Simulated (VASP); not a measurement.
# LaRh15O24 (a cell with a defect) in VASP: electric field gradients with PBE

Aim: the electric field gradients of LaRh15O24 (a cell with a defect) with PBE.

Program: VASP 6.6.1. These are calculated values, not measurements. Logs are shortened: lines on timing, memory, paths and dates and some standing lists are left out, and cuts for length are marked.

## (1) Starting point

The cell holds a defect, 40 atoms: a = 7.530 Å, b = 7.530 Å, c = 7.530 Å, α = 86.16°, β = 86.16°, γ = 86.16°.

## (2) Electric field gradients, PBE

Contents of INCAR:

```
PREC     = Accurate       # precision mode
ENCUT    = 520            # plane-wave cutoff, eV
EDIFF    = 1E-8           # SCF threshold, eV
ISMEAR   = -1             # smearing method
SIGMA    = 0.01           # smearing width, eV
LREAL    = Auto         
LASPH    = True           # aspherical terms in the spheres
NELM     = 100            # most SCF steps
ALGO     = Fast           # electronic algorithm
ISIF     = 2              # what is computed and relaxed
LWAVE    = False          # write WAVECAR
LCHARG   = False          # write CHGCAR
GGA      = PE             # functional
LEFG     = True         
NBANDS   = 216            # bands
```

Contents of KPOINTS:

```
regular mesh
0
Gamma
  3 3 3
```

Contents of POSCAR:

```
LaRh15O24
1.0
   -5.1432205396     -2.9694397630      4.6291646313
    5.1432205396     -2.9694397630      4.6291646313
    0.0000000000      5.9388795260      4.6291646313
La Rh O
1 15 24
Direct
    0.8491840600      0.8491840600      0.8491840600
    0.3491840600      0.3491840600      0.8491840600
    0.3491840600      0.8491840600      0.3491840600
    0.8491840600      0.3491840600      0.3491840600
    0.6508159400      0.6508159400      0.6508159400
    0.1508159400      0.1508159400      0.6508159400
    0.1508159400      0.6508159400      0.1508159400
    0.6508159400      0.1508159400      0.1508159400
    0.1508159400      0.1508159400      0.1508159400
    0.6508159400      0.6508159400      0.1508159400
    0.6508159400      0.1508159400      0.6508159400
    0.1508159400      0.6508159400      0.6508159400
    0.3491840600      0.3491840600      0.3491840600
    0.8491840600      0.8491840600      0.3491840600
    0.8491840600      0.3491840600      0.8491840600
    0.3491840600      0.8491840600      0.8491840600
    0.6000655150      0.3999344850      0.2500000000
    0.1000655150      0.8999344850      0.2500000000
    0.1000655150      0.3999344850      0.7500000000
    0.6000655150      0.8999344850      0.7500000000
    0.2500000000      0.6000655150      0.3999344850
    0.7500000000      0.1000655150      0.3999344850
    0.7500000000      0.6000655150      0.8999344850
    0.2500000000      0.1000655150      0.8999344850
    0.3999344850      0.2500000000      0.6000655150
    0.8999344850      0.7500000000      0.6000655150
    0.8999344850      0.2500000000      0.1000655150
    0.3999344850      0.7500000000      0.1000655150
    0.3999344850      0.6000655150      0.7500000000
    0.8999344850      0.1000655150      0.7500000000
    0.8999344850      0.6000655150      0.2500000000
    0.3999344850      0.1000655150      0.2500000000
    0.7500000000      0.3999344850      0.6000655150
    0.2500000000      0.8999344850      0.6000655150
    0.2500000000      0.3999344850      0.1000655150
    0.7500000000      0.8999344850      0.1000655150
    0.6000655150      0.7500000000      0.3999344850
    0.1000655150      0.2500000000      0.3999344850
    0.1000655150      0.7500000000      0.8999344850
    0.6000655150      0.2500000000      0.8999344850
```

Potentials or basis: VASP PAW PBE potentials, release 64 (La, Rh_pv, O).

On the command line:

```bash
$ cat potpaw_PBE.64/La/POTCAR potpaw_PBE.64/Rh_pv/POTCAR potpaw_PBE.64/O/POTCAR > POTCAR
$ mpirun -np 1 vasp_std > vasp.out
```

OUTCAR:

```text
PREC = Accurate
   ENCUT = 520
   EDIFF = 1E-8
   ISMEAR = -1
   LREAL = Auto
   LASPH = True
   NELM = 100
   ISIF = 2
   GGA = PE

 ion  position               nearest neighbor table
   1  0.849  0.849  0.849-  36 2.04  30 2.04  39 2.04  26 2.07  23 2.07  20 2.07   5 2.75  10 3.00
                            11 3.00  12 3.00   6 3.51   8 3.51   7 3.51
   2  0.349  0.349  0.849-  35 2.04  29 2.04  40 2.04  25 2.07  24 2.07  19 2.07   6 2.75   9 3.00
                            11 3.00  12 3.00
   3  0.349  0.849  0.349-  34 2.04  32 2.04  37 2.04  28 2.07  21 2.07  18 2.07   7 2.75  12 3.00
                            10 3.00   9 3.00
   4  0.849  0.349  0.349-  33 2.04  31 2.04  38 2.04  27 2.07  22 2.07  17 2.07   8 2.75  11 3.00
                            10 3.00   9 3.00
   5  0.651  0.651  0.651-  37 2.04  29 2.04  33 2.04  26 2.07  23 2.07  20 2.07   1 2.75  14 3.00
                            15 3.00  16 3.00
   6  0.151  0.151  0.651-  38 2.04  30 2.04  34 2.04  25 2.07  24 2.07  19 2.07   2 2.75  13 3.00
                            15 3.00  16 3.00   1 3.51
   7  0.151  0.651  0.151-  39 2.04  31 2.04  35 2.04  28 2.07  21 2.07  18 2.07   3 2.75  16 3.00
                            14 3.00  13 3.00   1 3.51
   8  0.651  0.151  0.151-  40 2.04  32 2.04  36 2.04  27 2.07  22 2.07  17 2.07   4 2.75  15 3.00
                            14 3.00  13 3.00   1 3.51
   9  0.151  0.151  0.151-  24 2.04  18 2.04  27 2.04  35 2.07  38 2.07  32 2.07  13 2.75   2 3.00
                             4 3.00   3 3.00
  10  0.651  0.651  0.151-  23 2.04  17 2.04  28 2.04  36 2.07  37 2.07  31 2.07  14 2.75   1 3.00
[... 35 lines left out ...]
  39  0.100  0.750  0.900-   7 2.04   1 2.04  12 2.07  16 2.07
  40  0.600  0.250  0.900-   8 2.04   2 2.04  11 2.07  15 2.07

  LATTYP: Found a trigonal (rhomboedric) cell.
 ALAT       =     7.5299040637
 COS(alpha) =     0.0669145789

  Lattice vectors:

 A1 = (  -5.1432205396,  -2.9694397630,   4.6291646313)
 A2 = (   5.1432205396,  -2.9694397630,   4.6291646313)
 A3 = (   0.0000000000,   5.9388795260,   4.6291646313)

Analysis of symmetry for initial positions (statically):
=====================================================================
 Subroutine PRICEL returns:
 Original cell was already a primitive cell.

 Routine SETGRP: Setting up the symmetry group for a
 trigonal (rhombohedral) supercell.

 Subroutine GETGRP returns: Found  3 space group operations
 (whereof  3 operations were pure point group operations)
 out of a pool of 12 trial point group operations.

The static configuration has the point symmetry C_3 .

Analysis of symmetry for dynamics (positions and initial velocities):
[... 1461 lines left out ...]
  Total       45.1046183     45.1046183     45.6852324      0.0000001      0.0000000      0.0000000
  in kB      170.3601645    170.3601645    172.5531443      0.0000004      0.0000000      0.0000000
  external PRESSURE =     171.0911578 kB  Pullay stress =       0.0000000 kB

 VOLUME and BASIS-vectors are now :
 -----------------------------------------------------------------------------
  energy-cutoff  :      520.00
  volume of cell :      424.19
      direct lattice vectors                 reciprocal lattice vectors
    -5.143220540 -2.969439763  4.629164631    -0.097215353 -0.056127310  0.072007232
     5.143220540 -2.969439763  4.629164631     0.097215353 -0.056127310  0.072007232
     0.000000000  5.938879526  4.629164631     0.000000000  0.112254620  0.072007232

 POSITION                                       TOTAL-FORCE (eV/Angst)
 -----------------------------------------------------------------------------------
      0.00000      0.00000     11.79304        -0.000000      0.000000      4.878097
      0.00000      2.96944      7.16387         0.018694      0.005370      0.169033
      2.57161     -1.48472      7.16387        -0.004696     -0.018875      0.169033
     -2.57161     -1.48472      7.16387        -0.013998      0.013505      0.169033
      0.00000      0.00000      9.03820        -0.000000      0.000000     -0.651729
      0.00000      2.96944      4.40904         0.096067     -0.462505     -0.018530
[... 32 lines left out ...]
      3.34276      2.82038      8.10104        -5.226507     -0.321502      2.685874
     -1.80046      2.82038      8.10104        -0.085088      0.047626     -0.015807
 -----------------------------------------------------------------------------------
    total drift:                               -0.000000     -0.000000      0.001133

  FREE ENERGIE OF THE ION-ELECTRON SYSTEM (eV)
  ---------------------------------------------------
  free  energy   TOTEN  =      -260.9865924955 eV

  energy  without entropy=     -260.9865924955  energy(sigma->0) =     -260.98659250

 Electric field gradients (V/A^2)
---------------------------------------------------------------------
 ion       V_xx      V_yy      V_zz      V_xy      V_xz      V_yz
---------------------------------------------------------------------
   1      12.742    12.742   -25.484    -0.000     0.000     0.000
   2      -1.635     0.244     1.391     0.512    -0.058     1.598
   3      -0.669    -0.722     1.391    -1.069     1.413    -0.748
   4       0.217    -1.608     1.391     0.558    -1.355    -0.850
   5      -4.877    -4.877     9.755    -0.000     0.000    -0.000
   6       4.030    -5.509     1.479    -0.384    -0.971     2.806
[... 32 lines left out ...]
  39     -60.527    39.230    21.297     9.106    -4.646    32.050
  40      -4.984     8.782    -3.798    14.843   -35.338    23.696
---------------------------------------------------------------------

 Electric field gradients after diagonalization (V/A^2)
 (convention: |V_zz| > |V_xx| > |V_yy|)
----------------------------------------------------------------------
 ion       V_xx      V_yy      V_zz     asymmetry (V_yy - V_xx)/ V_zz
----------------------------------------------------------------------
   1      12.742    12.742   -25.484       0.000
   2      -1.858    -0.672     2.530       0.469
   3      -1.858    -0.672     2.530       0.469
   4      -1.858    -0.672     2.530       0.469
   5      -4.877    -4.877     9.755       0.000
   6       4.553     1.944    -6.497       0.401
[... 32 lines left out ...]
  39     -62.118    -1.587    63.705       0.950
  40      33.772    18.233   -52.005       0.299
----------------------------------------------------------------------

           NMR quadrupolar parameters

 Cq : quadrupolar parameter    Cq=e*Q*V_zz/h
 eta: asymmetry parameters     (V_yy - V_xx)/ V_zz
 Q  : nuclear electric quadrupole moment in mb (millibarn)
----------------------------------------------------------------------
 ion       Cq(MHz)       eta       Q (mb)
----------------------------------------------------------------------
   1      -0.062       0.000       1.000
   2       0.006       0.469       1.000
   3       0.006       0.469       1.000
   4       0.006       0.469       1.000
   5       0.024       0.000       1.000
   6      -0.016       0.401       1.000
[... 32 lines left out ...]
  39       0.154       0.950       1.000
  40      -0.126       0.299       1.000
----------------------------------------------------------------------
```

OSZICAR:

```text
N       E                     dE             d eps       ncg     rms          rms(c)
DAV:   1     0.598137029125E+04    0.59814E+04   -0.21173E+05  3416   0.220E+03
[... 12 lines left out ...]
RMM:  62    -0.260986592692E+03   -0.19536E-07   -0.37010E-07  2531   0.999E-04    0.965E-03
RMM:  63    -0.260986592651E+03    0.41029E-07   -0.26559E-07  2385   0.890E-04    0.929E-03
RMM:  64    -0.260986592595E+03    0.56483E-07   -0.27944E-07  2896   0.833E-04    0.885E-03
RMM:  65    -0.260986592541E+03    0.53638E-07   -0.20406E-07  2490   0.909E-04    0.846E-03
RMM:  66    -0.260986592495E+03    0.45970E-07   -0.34830E-07  3661   0.109E-03    0.745E-03
RMM:  67    -0.260986592486E+03    0.95170E-08   -0.11885E-07  2365   0.760E-04    0.706E-03
RMM:  68    -0.260986592497E+03   -0.11212E-07   -0.99691E-08  2091   0.803E-04    0.681E-03
RMM:  69    -0.260986592495E+03    0.14406E-08   -0.76455E-08  2121   0.576E-04
   1 F= -.26098659E+03 E0= -.26098659E+03  d E =-.847548E-14
```

It took 43 min on 1 thread of Intel Xeon 6975P-C (Granite Rapids), shared host; peak memory 0.64 GiB.

Results:

- Free energy: -260.9866 eV
- Pressure: 17.1 GPa
- Largest force: 5.894 eV/Å
- Band gap on the k mesh: 0.61 eV, direct

Forces in eV/Å, atoms in the order of the input:
```
La   0.000  0.000  4.878
Rh   0.019  0.005  0.169
Rh  -0.005 -0.019  0.169
Rh  -0.014  0.014  0.169
Rh   0.000  0.000 -0.652
Rh   0.096 -0.463 -0.019
Rh  -0.449  0.148 -0.019
Rh   0.353  0.314 -0.019
Rh   0.000  0.000 -0.056
Rh  -0.013  0.274 -0.296
Rh   0.244 -0.126 -0.296
Rh  -0.231 -0.148 -0.296
Rh   0.000  0.000  0.112
Rh  -0.175  0.481 -0.207
Rh   0.504 -0.089 -0.207
Rh  -0.329 -0.392 -0.207
O    0.056 -0.039 -0.014
O    0.084 -0.036 -0.029
O    0.076  0.011  0.007
O    4.509  0.361 -3.778
O    0.006  0.068 -0.014
O   -0.048  0.060  0.007
O   -2.567  3.725 -3.778
O   -0.011  0.091 -0.029
O   -0.062 -0.029 -0.014
O   -1.942 -4.086 -3.778
O   -0.073 -0.055 -0.029
O   -0.028 -0.072  0.007
O   -0.089 -0.017  0.066
O    2.892 -4.366  2.686
O    0.001 -0.098 -0.016
O   -0.065 -0.003  0.004
O    0.059 -0.069  0.066
O    0.084  0.050 -0.016
O    0.035 -0.054  0.004
O    2.335  4.687  2.686
O    0.030  0.085  0.066
O    0.030  0.058  0.004
O   -5.227 -0.322  2.686
O   -0.085  0.048 -0.016
```

Electric field gradients, principal values (V/Å²):
```csv
atom,Vxx,Vyy,Vzz
1 La,12.742,12.742,-25.484
2 Rh,-0.672,-1.858,2.530
3 Rh,-0.672,-1.858,2.530
4 Rh,-0.672,-1.858,2.530
5 Rh,-4.877,-4.877,9.755
6 Rh,1.944,4.553,-6.497
7 Rh,1.944,4.553,-6.497
8 Rh,1.944,4.553,-6.497
9 Rh,-0.750,-0.750,1.500
10 Rh,5.230,8.665,-13.895
11 Rh,5.230,8.665,-13.895
12 Rh,5.230,8.665,-13.895
13 Rh,-0.873,-0.873,1.747
14 Rh,5.872,17.312,-23.185
15 Rh,5.872,17.312,-23.185
16 Rh,5.872,17.312,-23.185
17 O,19.650,33.285,-52.935
18 O,18.790,34.221,-53.012
19 O,20.149,33.232,-53.382
20 O,21.678,74.687,-96.365
21 O,19.650,33.285,-52.935
22 O,20.149,33.232,-53.382
23 O,21.678,74.687,-96.365
24 O,18.790,34.221,-53.012
25 O,19.650,33.285,-52.935
26 O,21.678,74.687,-96.365
27 O,18.790,34.221,-53.012
28 O,20.149,33.232,-53.382
29 O,19.838,35.006,-54.844
30 O,-1.587,-62.118,63.705
31 O,18.233,33.772,-52.005
32 O,19.633,33.351,-52.984
33 O,19.838,35.006,-54.844
34 O,18.233,33.772,-52.005
35 O,19.633,33.351,-52.984
36 O,-1.587,-62.118,63.705
37 O,19.838,35.006,-54.844
38 O,19.633,33.351,-52.984
39 O,-1.587,-62.118,63.705
40 O,18.233,33.772,-52.005
```

Caveat: so large a pressure means that the cell lies far from this level's equilibrium, or that cutoff or potentials fall short; spin-orbit coupling is left out, which moves the levels of the heavy elements. PBE gaps usually lie below the measured ones, often by a third to a half.
